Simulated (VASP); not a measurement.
# YAu (Pm-3m) in VASP: a series of runs

Runs on YAu. Level: PBEsol. Tasks: single point, relaxation of cell and atoms.

All numbers are computed with VASP 6.6.1; they aren't measurements. Logs are shortened: lines on timing, memory, paths and dates and some standing lists are left out, and cuts for length are marked.

## 1. Starting point

Symmetry: Pm-3m, No. 221, cubic system. The conventional cell has a = 3.604 Å, b = 3.604 Å, c = 3.604 Å, α = 90.00°, β = 90.00°, γ = 90.00°. Y (site symmetry m-3m) has 8 Au at 3.12 Å as nearest neighbours. Around Au (site symmetry m-3m) lie 8 Y at 3.12 Å.

## 2. Single point, PBEsol (relaxed again under DFT PBEsol, scalar-relativistic, plane waves, PAW)

File INCAR:

```
ALGO = Fast
EDIFF = 1E-7
ENCUT = 520
GGA = PS
ISIF = 2
ISMEAR = 0
LASPH = True
LCHARG = False
LREAL = False
LWAVE = False
NBANDS = 18
NELM = 80
PREC = Accurate
SIGMA = 0.1
```

File KPOINTS:

```
k-points
0
Gamma
  12 12 12
```

File POSCAR:

```
YAu
1.0
    3.5491715388      0.0000000000      0.0000000000
    0.0000000000      3.5491715388      0.0000000000
    0.0000000000      0.0000000000      3.5491715388
Y Au
1 1
Direct
    0.5000000000      0.5000000000      0.5000000000
    0.0000000000      0.0000000000      0.0000000000
```

Potentials or basis: VASP PAW PBE potentials, release 64 (Y_sv, Au).

Command:

```sh
cat potpaw_PBE.64/Y_sv/POTCAR potpaw_PBE.64/Au/POTCAR > POTCAR
mpirun -np 1 vasp_std > vasp.out
```

OUTCAR:

```text
EDIFF = 1E-7
   ENCUT = 520
   GGA = PS
   ISIF = 2
   ISMEAR = 0
   LASPH = True
   LREAL = False
   NELM = 80
   PREC = Accurate

 ion  position               nearest neighbor table
   1  0.500  0.500  0.500-   2 3.07   2 3.07   2 3.07   2 3.07   2 3.07   2 3.07   2 3.07   2 3.07

   2  0.000  0.000  0.000-   1 3.07   1 3.07   1 3.07   1 3.07   1 3.07   1 3.07   1 3.07   1 3.07

  LATTYP: Found a simple cubic cell.
 ALAT       =     3.5491715388

  Lattice vectors:

 A1 = (   3.5491715388,   0.0000000000,   0.0000000000)
 A2 = (   0.0000000000,   3.5491715388,   0.0000000000)
 A3 = (   0.0000000000,   0.0000000000,   3.5491715388)

Analysis of symmetry for initial positions (statically):
=====================================================================
 Subroutine PRICEL returns:
 Original cell was already a primitive cell.

 Routine SETGRP: Setting up the symmetry group for a
 simple cubic supercell.

 Subroutine GETGRP returns: Found 48 space group operations
 (whereof 48 operations were pure point group operations)
 out of a pool of 48 trial point group operations.

The static configuration has the point symmetry O_h .

Analysis of symmetry for dynamics (positions and initial velocities):
=====================================================================
 Subroutine PRICEL returns:
 Original cell was already a primitive cell.

 Routine SETGRP: Setting up the symmetry group for a
 simple cubic supercell.

 Subroutine GETGRP returns: Found 48 space group operations
 (whereof 48 operations were pure point group operations)
 out of a pool of 48 trial point group operations.

The dynamic configuration has the point symmetry O_h .

 Subroutine INISYM returns: Found 48 space group operations
 (whereof 48 operations are pure point group operations),
 and found     1 'primitive' translations

----------------------------------------------------------------------------------------

                                     Primitive cell

  volume of cell :      44.7076

  direct lattice vectors                    reciprocal lattice vectors
     3.549171539  0.000000000  0.000000000     0.281755894  0.000000000  0.000000000
     0.000000000  3.549171539  0.000000000     0.000000000  0.281755894  0.000000000
     0.000000000  0.000000000  3.549171539     0.000000000  0.000000000  0.281755894

  length of vectors
     3.549171539  3.549171539  3.549171539     0.281755894  0.281755894  0.281755894

  position of ions in fractional coordinates (direct lattice)
     0.500000000  0.500000000  0.500000000
     0.000000000  0.000000000  0.000000000

  ion indices of the primitive-cell ions
   primitive index   ion index
                 1           1
                 2           2

----------------------------------------------------------------------------------------

 KPOINTS: k-points

Automatic generation of k-mesh.
 Grid dimensions read from file:
 generate k-points for:   12   12   12

 Generating k-lattice:

  Cartesian coordinates                     Fractional coordinates (reciprocal lattice)
     0.023479658  0.000000000  0.000000000     0.083333333  0.000000000  0.000000000
     0.000000000  0.023479658  0.000000000     0.000000000  0.083333333  0.000000000
     0.000000000  0.000000000  0.023479658     0.000000000  0.000000000  0.083333333

  Length of vectors
     0.023479658  0.023479658  0.023479658

  Shift w.r.t. Gamma in fractional coordinates (k-lattice)
     0.000000000  0.000000000  0.000000000

 Subroutine IBZKPT returns following result:
 ===========================================

 Found     84 irreducible k-points:

 Following reciprocal coordinates:
            Coordinates               Weight
  0.000000  0.000000  0.000000      1.000000
  0.083333  0.000000  0.000000      6.000000
  0.166667  0.000000  0.000000      6.000000
  0.250000  0.000000  0.000000      6.000000
  0.333333  0.000000  0.000000      6.000000
  0.416667  0.000000  0.000000      6.000000
[... 16 lines left out ...]
  0.333333  0.333333  0.000000     12.000000
  0.416667  0.333333  0.000000     24.000000
 [... further k-points ...]
   k-points           NKPTS =     84   k-points in BZ     NKDIM =     84   number of bands    NBANDS=     18
   number of dos      NEDOS =    301   number of ions     NIONS =      2
   total plane-waves  NPLWV =  21952
   dimension x,y,z NGX =    28 NGY =   28 NGZ =   28
   dimension x,y,z NGXF=    56 NGYF=   56 NGZF=   56
   ions per type =               1   1
   NGX,Y,Z   is equivalent  to a cutoff of  13.12, 13.12, 13.12 a.u.
   NGXF,Y,Z  is equivalent  to a cutoff of  26.23, 26.23, 26.23 a.u.
 SYSTEM =  unknown system
   PREC   = accura    normal or accurate (medium, high low for compatibility)
   ISTART =      0    job   : 0-new  1-cont  2-samecut
   ICHARG =      2    charge: 1-file 2-atom 10-const
   ISPIN  =      1    spin polarized calculation?
   LNONCOLLINEAR =      F non collinear calculations
   LSORBIT =      F    spin-orbit coupling
   LASPH  =      T    aspherical Exc in radial PAW
   ENCUT  =  520.0 eV  38.22 Ry    6.18 a.u.   6.60  6.60  6.60*2*pi/ulx,y,z
   NELM   =     80;   NELMIN=  2; NELMDL= -5     # of ELM steps
   EDIFF  = 0.1E-06   stopping-criterion for ELM
   LREAL  =      F    real-space projection
   EDIFFG = 0.1E-05   stopping-criterion for IOM
   NSW    =      0    number of steps for IOM
   IBRION =     -1    ionic relax: 0-MD 1-quasi-New 2-CG
   NFREE  =      0    steps in history (QN), initial steepest desc. (CG)
   ISIF   =      2    stress and relaxation
   ISYM   =      2    0-nonsym 1-usesym 2-fastsym
   POTIM  = 0.5000    time-step for ionic-motion
   TEBEG  =    0.0;   TEEND  =   0.0 temperature during run
   PSTRESS=    0.0 pullay stress
   NELECT =      22.0000    total number of electrons
   NUPDOWN=      -1.0000    fix difference up-down
   EMIN   =  10.00;   EMAX   =-10.00  energy-range for DOS
   EFERMI =   0.00;   METHOD = LEGACY
   ISMEAR =     0;   SIGMA  =   0.10  broadening in eV -4-tet -1-fermi 0-gaus
   EFERMI_NEDOS =   21; number of points for ismear=-14 and -15
   IALGO  =     68    algorithm
   IMIX   =      4    mixing-type and parameters
     AMIX     =   0.40;   BMIX     =  1.00
     AMIX_MAG =   1.60;   BMIX_MAG =  1.00
  volume/ion in A,a.u.               =      22.35       150.85
  Fermi-wavevector in a.u.,A,eV,Ry     =   1.292475  2.442423 22.728410  1.670491
  Thomas-Fermi vector in A             =   2.424180
   LORBIT       =      0    0 simple, 1 ext, 2 COOP (PROOUT), +10 PAW based schemes
   GGA     = PS    functional components
   LHFCALC =     F    Hartree Fock is set to
   AEXX    =    0.0000 exact exchange contribution
   IVDW    =     0    specifies the selected vdW correction
   LEPSILON=     F    determine dielectric tensor
   LRPA    =     F    only Hartree local field effects (RPA)
 non-spin polarized calculation
 RMM-DIIS sequential band-by-band and
 Gauss-broadening in eV      SIGMA  =   0.10
  energy-cutoff  :      520.00
  volume of cell :       44.71
 maximum number of plane-waves:      1228
 NGX is ok and might be reduce to    28
   NGX = 13   NGY = 13   NGZ = 13

 number of electron      22.0000003 magnetization

 Free energy of the ion-electron system (eV)
  ---------------------------------------------------
  ext. energy  EPLUGINS =         0.00000000
  ---------------------------------------------------
  free energy    TOTEN  =       -12.49334906 eV

  energy without entropy =      -12.49035328  energy(sigma->0) =      -12.49185117

 E-fermi :   6.3149     XC(G=0): -11.2588

 val. band max:        6.3140860618   @ k =   0.4167   0.0000   0.0000
 cond. band min:       6.3159633401   @ k =   0.2500   0.2500   0.0000
 fundamental gap:      0.0018772783
 Fermi energy:         6.3149461374

 k-point     1 :       0.0000    0.0000    0.0000
  band No.  band energies     occupation
      1     -36.6145      2.00000
      2     -16.4798      2.00000
      3     -16.4798      2.00000
      4     -16.4798      2.00000
      5      -1.3735      2.00000
      6       0.5581      2.00000
[... 10 lines left out ...]
     17      12.0144      0.00000
     18      12.0144      0.00000

 k-point     2 :       0.0833    0.0000    0.0000
  band No.  band energies     occupation
      1     -36.6127      2.00000
      2     -16.5064      2.00000
      3     -16.4782      2.00000
      4     -16.4782      2.00000
      5      -1.2565      2.00000
      6       0.5853      2.00000
[... 10 lines left out ...]
     17      12.7331      0.00000
     18      12.7331      0.00000

 k-point     3 :       0.1667    0.0000    0.0000
  band No.  band energies     occupation
      1     -36.6078      2.00000
      2     -16.5784      2.00000
      3     -16.4738      2.00000
      4     -16.4738      2.00000
      5      -0.9176      2.00000
      6       0.6619      2.00000
[... 10 lines left out ...]
     17      13.9131      0.00000
     18      13.9131      0.00000

 k-point     4 :       0.2500    0.0000    0.0000
  band No.  band energies     occupation
      1     -36.6010      2.00000
      2     -16.6748      2.00000
      3     -16.4677      2.00000
      4     -16.4677      2.00000
      5      -0.3995      2.00000
      6       0.7723      2.00000
[... 375 lines left out ...]
      4     -16.4358      2.00000
      5       0.6117      2.00000
      6       0.9301      2.00000
[... 10 lines left out ...]
     17      14.6596      0.00000
     18      15.3149      0.00000

 k-point    23 :       0.3333    0.3333    0.0000
  band No.  band energies     occupation
      1     -36.5754      2.00000
      2     -16.7320      2.00000
      3     -16.7131      2.00000
      4     -16.4349      2.00000
      5       0.4357      2.00000
      6       0.8866      2.00000
[... 10 lines left out ...]
     17      13.3660      0.00000
     18      15.8593      0.00000

 k-point    24 :       0.4167    0.3333    0.0000
  band No.  band energies     occupation
      1     -36.5708      2.00000
      2     -16.7845      2.00000
      3     -16.7107      2.00000
      4     -16.4283      2.00000
      5       0.4595      2.00000
      6       0.7658      2.00000
[... 10 lines left out ...]
     17      13.6731      0.00000
     18      15.1238      0.00000

 [... further k-points ...]
[... 5 lines left out ...]
  --------------------------------------------------------------------------------------
  -------------------------------------------------------------------------------------
  Total       -0.0565664     -0.0565664     -0.0565664      0.0000000     -0.0000000     -0.0000000
  in kB       -2.0271605     -2.0271605     -2.0271605      0.0000000     -0.0000000     -0.0000000
  external PRESSURE =      -2.0271605 kB  Pullay stress =       0.0000000 kB

 VOLUME and BASIS-vectors are now :
 -----------------------------------------------------------------------------
  energy-cutoff  :      520.00
  volume of cell :       44.71
      direct lattice vectors                 reciprocal lattice vectors
     3.549171539  0.000000000  0.000000000     0.281755894  0.000000000  0.000000000
     0.000000000  3.549171539  0.000000000     0.000000000  0.281755894  0.000000000
     0.000000000  0.000000000  3.549171539     0.000000000  0.000000000  0.281755894

 POSITION                                       TOTAL-FORCE (eV/Angst)
 -----------------------------------------------------------------------------------
      1.77459      1.77459      1.77459         0.000000      0.000000      0.000000
      0.00000      0.00000      0.00000         0.000000      0.000000      0.000000
 -----------------------------------------------------------------------------------
    total drift:                               -0.000000      0.000000      0.000000

  FREE ENERGIE OF THE ION-ELECTRON SYSTEM (eV)
  ---------------------------------------------------
  free  energy   TOTEN  =       -12.4933490641 eV

  energy  without entropy=      -12.4903532773  energy(sigma->0) =      -12.49185117
```

It took 45 s on 1 thread of Intel Xeon 6975P-C (Granite Rapids), shared host; peak memory 0.22 GiB.

What came out:

| Quantity | Value |
| --- | --- |
| Free energy | -12.4933 eV |
| Pressure | -0.2 GPa |
| Band gap on the k mesh | none (metal or under the smearing width) |

Levels at points of the mesh, in eV from the Fermi level:
```tsv
k point	band 9	band 10	band 11	band 12	band 13	band 14
(0.00, 0.00, 0.00)	-4.50	-4.50	0.88	0.88	4.51	4.51
(0.50, 0.00, 0.00)	-4.33	-3.43	-3.00	-0.07	1.35	1.35
(0.50, 0.50, 0.00)	-3.78	-2.82	0.19	0.19	1.40	3.78
(0.50, 0.50, 0.50)	-3.75	-1.84	-1.84	-1.84	-0.05	5.50
```

Caveat: the PAW data sets were made with another functional, which shifts forces and pressure a little. Spin-orbit coupling is left out, which matters for the levels of Au.

## 3. Relaxation of cell and atoms, PBEsol

File INCAR:

```
SYSTEM = YAu
  PREC = Accurate
  ENCUT = 600
  EDIFF = 1E-6
  ISMEAR = 0
  SIGMA = 0.1
  LREAL = .FALSE.
  LASPH = .TRUE.
  NELM = 100
  ALGO = Normal
  ISIF = 3
  LWAVE = .FALSE.
  LCHARG = .FALSE.
  GGA = PS
  IBRION = 2
  NSW = 70
  EDIFFG = -0.005
```

File KPOINTS:

```
regular mesh
0
G
  12 12 12
  0 0 0
```

File POSCAR:

```
YAu
1.0
    3.6044859019      0.0000000000      0.0000000000
    0.0000000000      3.6044859019      0.0000000000
    0.0000000000      0.0000000000      3.6044859019
Y Au
1 1
Direct
    0.5000000000      0.5000000000      0.5000000000
    0.0000000000      0.0000000000      0.0000000000
```

Potentials or basis: VASP PAW PBE potentials, release 64 (Y_sv, Au).

Command:

```sh
cat potpaw_PBE.64/Y_sv/POTCAR potpaw_PBE.64/Au/POTCAR > POTCAR
mpirun -np 1 vasp_std > vasp.out
```

Wall time 74 s (1 thread of Intel Xeon 6975P-C (Granite Rapids), shared host); peak memory 0.26 GiB.

Results (log left out):

```
Free energy                            : -12.4934 eV
Relaxed volume                         : 22.32 Å³/atom
Relaxed cell                           : a = 3.548 Å, b = 3.548 Å, c = 3.548 Å, α = 90.00°, β = 90.00°, γ = 90.00°
Space group after relaxing (to 0.05 Å) : Pm-3m (No. 221)
Energy gained by relaxing              : 15.0 meV/atom
Ionic steps                            : 3
Pressure after relaxing                : 0.0 GPa
Band gap on the k mesh                 : none (metal or under the smearing width)
```

Step by step:
```csv
step,energy change (eV),largest force (eV/Å),pressure (GPa),volume (Å³)
1,0.0000,0.0000,-4.20,46.83
2,-0.0053,0.0000,4.48,42.79
3,-0.0301,0.0000,-0.03,44.65
```

Final structure:
```
Y Au
1.0
     3.54755    0.00000    0.00000
     0.00000    3.54755    0.00000
     0.00000    0.00000    3.54755
Y Au
1 1
Direct
  0.50000 0.50000 0.50000
  0.00000 0.00000 0.00000
```

Levels at points of the mesh, in eV from the Fermi level:
| k point | band 8 | band 9 | band 10 | band 11 | band 12 | band 13 | band 14 | band 15 |
| --- | --- | --- | --- | --- | --- | --- | --- | --- |
| (0.00, 0.00, 0.00) | -4.50 | -4.50 | -4.50 | 0.88 | 0.88 | 4.52 | 4.52 | 4.52 |
| (0.50, 0.00, 0.00) | -4.66 | -4.33 | -3.43 | -3.00 | -0.07 | 1.35 | 1.35 | 3.97 |
| (0.50, 0.50, 0.00) | -5.06 | -3.78 | -2.82 | 0.19 | 0.19 | 1.41 | 3.79 | 3.79 |
| (0.50, 0.50, 0.50) | -3.75 | -3.75 | -1.84 | -1.84 | -1.84 | -0.04 | 5.51 | 5.51 |

Caveat: the PAW data sets were made with another functional, which shifts forces and pressure a little. The run has no spin-orbit coupling, so splittings on Au are missing.
